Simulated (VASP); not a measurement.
# EuMnSbF: interstitial N from one void to a neighbouring one, part 2 of 5

Wanted: the minimum-energy path in EuMnSbF for this move: interstitial N from one void to a neighbouring one. The start is a cell from a database of measured crystal structures.

VASP 6.6.1, plane waves and PAW; the level of theory is named at each step.

Still holding for the runs below: The data set Eu_2 holds the 4f electrons frozen in the core, so no f bands or f moments appear. The magnetic state follows from one typed start and may not be the lowest. The k-mesh is coarse for a metal.

So far. Step 2 (Relax the host): The run ended after 15 ionic steps, 0.246 eV below its first step, once forces and stress met EDIFFG = -0.02. Step 2 (Relax the host): An edge changed by 4 % against the database cell. In a metal the coarse mesh may share the blame. The relaxed cell has a = 4.120, c = 9.338 Å (conventional setting).

### Step 3. Relax the host again, on a new basis

Level of this step: PBE, spin-polarised from a ferromagnetic start, 4f electrons in the core; plane waves and PAW (Eu_2, Sb, Mn, F) (VASP).

The volume changed by more than 5 %, so the plane waves of the start no longer fit; a second relaxation removes that error.

INCAR

```
SYSTEM = EuMnSbF
PREC = Accurate
ENCUT = 520
EDIFF = 1E-06
NELM = 120
ISMEAR = 0
SIGMA = 0.1
LREAL = .FALSE.
ALGO = Normal
GGA = PE
NBANDS = 44
ISPIN = 2
MAGMOM = 0 0 0 0 4 4 0 0
LASPH = .TRUE.
LMAXMIX = 6
LORBIT = 11
LWAVE = .FALSE.
LCHARG = .FALSE.
KPAR = 3
IBRION = 2
NSW = 30
ISIF = 3
EDIFFG = -0.02
POTIM = 0.4
```

POSCAR

```
EuMnSbF
1.0
    4.1195781735      0.0000000000      0.0000000000
    0.0000000000      4.1195781735      0.0000000000
    0.0000000000      0.0000000000      9.3377438453
Eu Sb Mn F
2 2 2 2
Direct
    0.0000000000      0.5000000000      0.8654769224
    0.5000000000      0.0000000000      0.1345230776
    0.5000000000      0.0000000000      0.6776602447
    0.0000000000      0.5000000000      0.3223397553
    0.5000000000      0.5000000000      0.5000000000
    0.0000000000      0.0000000000      0.5000000000
    0.0000000000      0.0000000000      0.0000000000
    0.5000000000      0.5000000000      0.0000000000
```

KPOINTS

```
Automatic mesh
0
Gamma
5 5 2
0 0 0
```

Potentials, in the order of the species: Eu_2, Sb, Mn and F (PBE family, release 64).

Command:

```console
> mpirun -np 3 vasp_std
```

The program printed:

```text
[... set-up lines as in an earlier step ...]
 entering main loop
       N       E                     dE             d eps       ncg     rms          rms(c)
DAV:   1     0.562711599844E+03    0.56271E+03   -0.18872E+04  2112   0.116E+03
DAV:   2     0.533321753739E+02   -0.50938E+03   -0.47557E+03  2856   0.408E+02
DAV:   3    -0.444907183707E+02   -0.97823E+02   -0.92833E+02  3580   0.156E+02
DAV:   4    -0.518955854558E+02   -0.74049E+01   -0.72380E+01  3584   0.451E+01
DAV:   5    -0.521249004119E+02   -0.22931E+00   -0.22822E+00  3472   0.889E+00    0.270E+01
DAV:   6    -0.576630469321E+02   -0.55381E+01   -0.50587E+01  3344   0.651E+01    0.402E+01
DAV:   7    -0.474889945986E+02    0.10174E+02   -0.59589E+01  3312   0.634E+01    0.150E+01
DAV:   8    -0.481697757646E+02   -0.68078E+00   -0.41477E+00  3392   0.932E+00    0.826E+00
DAV:   9    -0.479706748769E+02    0.19910E+00   -0.77570E-01  3432   0.733E+00    0.308E+00
DAV:  10    -0.479789305213E+02   -0.82556E-02   -0.82525E-02  3488   0.148E+00    0.124E+00
DAV:  11    -0.479911559427E+02   -0.12225E-01   -0.21352E-02  3520   0.102E+00    0.117E+00
DAV:  12    -0.479971801229E+02   -0.60242E-02   -0.86454E-03  3176   0.524E-01    0.122E+00
DAV:  13    -0.479797200211E+02    0.17460E-01   -0.19766E-02  3376   0.853E-01    0.882E-01
DAV:  14    -0.479647491884E+02    0.14971E-01   -0.31682E-02  3448   0.952E-01    0.801E-01
DAV:  15    -0.479366605114E+02    0.28089E-01   -0.26997E-02  3496   0.944E-01    0.173E+00
DAV:  16    -0.479727886879E+02   -0.36128E-01   -0.48187E-02  3416   0.146E+00    0.652E-01
DAV:  17    -0.479849174224E+02   -0.12129E-01   -0.13802E-02  3624   0.645E-01    0.846E-01
DAV:  18    -0.479981444009E+02   -0.13227E-01   -0.74701E-03  3560   0.493E-01    0.111E+00
DAV:  19    -0.479873989395E+02    0.10745E-01   -0.46143E-03  3336   0.448E-01    0.918E-01
DAV:  20    -0.479909483937E+02   -0.35495E-02   -0.40969E-04  3252   0.160E-01    0.992E-01
DAV:  21    -0.479886892481E+02    0.22591E-02   -0.14518E-04  2992   0.949E-02    0.947E-01
DAV:  22    -0.479107996170E+02    0.77890E-01   -0.18249E-01  3324   0.250E+00    0.232E+00
DAV:  23    -0.478629107788E+02    0.47889E-01   -0.32054E-02  3544   0.845E-01    0.323E+00
DAV:  24    -0.478761943400E+02   -0.13284E-01   -0.18272E-03  3108   0.282E-01    0.306E+00
DAV:  25    -0.478260500408E+02    0.50144E-01   -0.89916E-03  3224   0.611E-01    0.380E+00
DAV:  26    -0.478246723540E+02    0.13777E-02   -0.74492E-04  2740   0.120E-01    0.381E+00
DAV:  27    -0.478102962852E+02    0.14376E-01   -0.64763E-04  3128   0.154E-01    0.398E+00
DAV:  28    -0.478392455002E+02   -0.28949E-01   -0.26931E-03  3276   0.334E-01    0.366E+00
DAV:  29    -0.478447771962E+02   -0.55317E-02   -0.48534E-04  3328   0.909E-02    0.361E+00
DAV:  30    -0.478688017897E+02   -0.24025E-01   -0.27192E-03  3232   0.308E-01    0.329E+00
[...]
DAV:  66    -0.480325248025E+02   -0.52850E-06   -0.11545E-05  2628   0.216E-02    0.535E-02
DAV:  67    -0.480324985922E+02    0.26210E-04   -0.36393E-05  3000   0.418E-02    0.755E-02
DAV:  68    -0.480325155361E+02   -0.16944E-04   -0.55826E-06  2656   0.195E-02    0.550E-02
DAV:  69    -0.480325229338E+02   -0.73978E-05   -0.23896E-05  2984   0.312E-02    0.345E-02
DAV:  70    -0.480325240233E+02   -0.10895E-05   -0.18126E-06  1740   0.852E-03    0.275E-02
DAV:  71    -0.480325116588E+02    0.12365E-04   -0.78836E-06  2728   0.207E-02    0.431E-02
DAV:  72    -0.480325148184E+02   -0.31596E-05   -0.60345E-07  1272   0.741E-03    0.386E-02
DAV:  73    -0.480325128616E+02    0.19568E-05   -0.32155E-07  1120   0.483E-03    0.388E-02
DAV:  74    -0.480325101416E+02    0.27200E-05   -0.39425E-07  1208   0.424E-03    0.411E-02
DAV:  75    -0.480325205867E+02   -0.10445E-04   -0.22998E-06  1572   0.135E-02    0.251E-02
DAV:  76    -0.480325261670E+02   -0.55804E-05   -0.63684E-06  2912   0.142E-02    0.959E-03
DAV:  77    -0.480325264526E+02   -0.28552E-06   -0.50201E-07  1168   0.488E-03
   1 F= -.48032526E+02 E0= -.48022004E+02  d E =-.480325E+02  mag=     6.1989
 curvature:   0.00 expect dE= 0.000E+00 dE for cont linesearch  0.000E+00
 trial: gam= 0.00000 g(F)=  0.214E-05 g(S)=  0.806E-04 ort = 0.000E+00 (trialstep = 0.100E+01)
 search vector abs. value=  0.827E-04
 reached required accuracy - stopping structural energy minimisation
```

Elapsed: 5.2 min, on 3 MPI ranks of Intel Xeon Platinum 8259CL at 2.50GHz (Skylake/Cascade Lake), shared host; peak memory 1.2 GiB.

Parts of OUTCAR (step 3):

```text
  LATTYP: Found a simple tetragonal cell.
 ALAT       =     4.1195781735
 C/A-ratio  =     2.2666747546

 Found     12 irreducible k-points:

   ENCUT  =  520.0 eV  38.22 Ry    6.18 a.u.   7.66  7.66 17.36*2*pi/ulx,y,z

   NELECT =      54.0000    total number of electrons

 E-fermi :   5.2896

 spin component 1
 k-point     1 :       0.0000    0.0000    0.0000
  band No.  band energies     occupation
    ...
     26       4.0492      1.00000
     27       4.6241      1.00000
     28       4.6241      1.00000
     29       4.9017      1.00000
     30       4.9720      1.00000
     31       6.9165      0.00000
     32       6.9165      0.00000
     33       7.5940      0.00000
     34       8.0255      0.00000
     35       8.2045      0.00000
    ...

 k-point     2 :       0.2000    0.0000    0.0000
  band No.  band energies     occupation
    ...
     25       3.3770      1.00000
     26       3.7561      1.00000
     27       3.8970      1.00000
     28       4.1747      1.00000
     29       5.2191      0.84039
     30       5.4525      0.01060
     31       5.4563      0.00920
     32       6.7393      0.00000
     33       7.9532      0.00000
     34       8.5596      0.00000
    ...

 k-point     3 :       0.4000    0.0000    0.0000
  band No.  band energies     occupation
    ...
     26       3.3537      1.00000
     27       3.5086      1.00000
     28       3.6200      1.00000
     29       4.9014      1.00000
     30       5.2240      0.82303
     31       6.0025      0.00000
     32       6.4069      0.00000
     33       7.8461      0.00000
     34       8.5971      0.00000
     35       8.9095      0.00000
    ...

 k-point     4 :       0.2000    0.2000    0.0000
  band No.  band energies     occupation
    ...
     26       3.4948      1.00000
     27       3.7732      1.00000
     28       3.7973      1.00000
     29       5.1441      0.98019
     30       5.2150      0.85408
     31       5.3192      0.33773
     32       5.8157      0.00000
     33       8.3495      0.00000
     34       8.3903      0.00000
     35       8.6938      0.00000
    ...

  Total       -0.0900845     -0.0900845      0.0217499      0.0000000      0.0000000      0.0000000
  in kB       -0.9107798     -0.9107798      0.2198976      0.0000000      0.0000000      0.0000000
  external PRESSURE =      -0.5338873 kB  Pullay stress =       0.0000000 kB

  energy-cutoff  :      520.00
  volume of cell :      158.47
      direct lattice vectors                 reciprocal lattice vectors
     4.119578173  0.000000000  0.000000000     0.242743300  0.000000000  0.000000000
     0.000000000  4.119578173  0.000000000     0.000000000  0.242743300  0.000000000
     0.000000000  0.000000000  9.337743845     0.000000000  0.000000000  0.107092250

 POSITION                                       TOTAL-FORCE (eV/Angst)
 -----------------------------------------------------------------------------------
      0.00000      2.05979      8.08160         0.000000      0.000000      0.000431
      2.05979      0.00000      1.25614         0.000000      0.000000     -0.000431
      2.05979      0.00000      6.32782         0.000000      0.000000      0.005248
      0.00000      2.05979      3.00993         0.000000      0.000000     -0.005248
      2.05979      2.05979      4.66887         0.000000      0.000000      0.000000
      0.00000      0.00000      4.66887         0.000000     -0.000000      0.000000
      0.00000      0.00000      0.00000         0.000000      0.000000      0.000000
      2.05979      2.05979      0.00000         0.000000     -0.000000      0.000000
 -----------------------------------------------------------------------------------
    total drift:                                0.000000     -0.000000     -0.000000

  FREE ENERGIE OF THE ION-ELECTRON SYSTEM (eV)
  ---------------------------------------------------
  free  energy   TOTEN  =       -48.0325264526 eV

  energy  without entropy=      -48.0114811443  energy(sigma->0) =      -48.02200380

 total charge
# of ion       s       p       d       tot
------------------------------------------
    1        0.246   6.614   0.718   7.578
    2        0.246   6.614   0.718   7.578
    3        1.112   1.408   0.038   2.559
    4        1.112   1.408   0.038   2.559
    5        0.286   0.289   5.050   5.624
    6        0.286   0.289   5.050   5.624
    7        1.737   4.381   0.000   6.118
    8        1.737   4.381   0.000   6.118
--------------------------------------------------
tot          6.762  25.385  11.610  43.757

 magnetization (x)
# of ion       s       p       d       tot
------------------------------------------
    1       -0.001  -0.009   0.003  -0.008
    2       -0.001  -0.009   0.003  -0.008
    3       -0.006  -0.093   0.008  -0.090
    4       -0.006  -0.093   0.008  -0.090
    5        0.026   0.026   2.975   3.028
    6        0.026   0.026   2.975   3.028
    7        0.001   0.004   0.000   0.005
    8        0.001   0.004   0.000   0.005
--------------------------------------------------
tot          0.041  -0.143   5.972   5.870

[... 6 parts as in an earlier step ...]

[... 10 further parts left out ...]
```

Little changed from the start: no atom moved by 0.005 Å and no cell edge by 0.1 %.

Numbers from this step:

- electronic cycles: 77
- free energy (TOTEN): -48.03 eV
- energy at zero smearing: -48.02 eV
- Fermi energy: 5.290 eV

The start already met the threshold, so nothing moved.

[end of part 2 of 5]

[Lines on the potential files, build, host, timing and source positions are cut from VASP's logs without a mark.]

[Logs are printed without paths, hosts, clocks, repeated set-up lines and the standing remarks that a program may print on its own settings, such as how far it seeks lower states.]

[Hosts, paths, dates, database ids (printed as entryN), source tags and the programs' standing remarks are cut or masked in the printed files.]

[Runs that stopped without an error message from VASP are left out.]
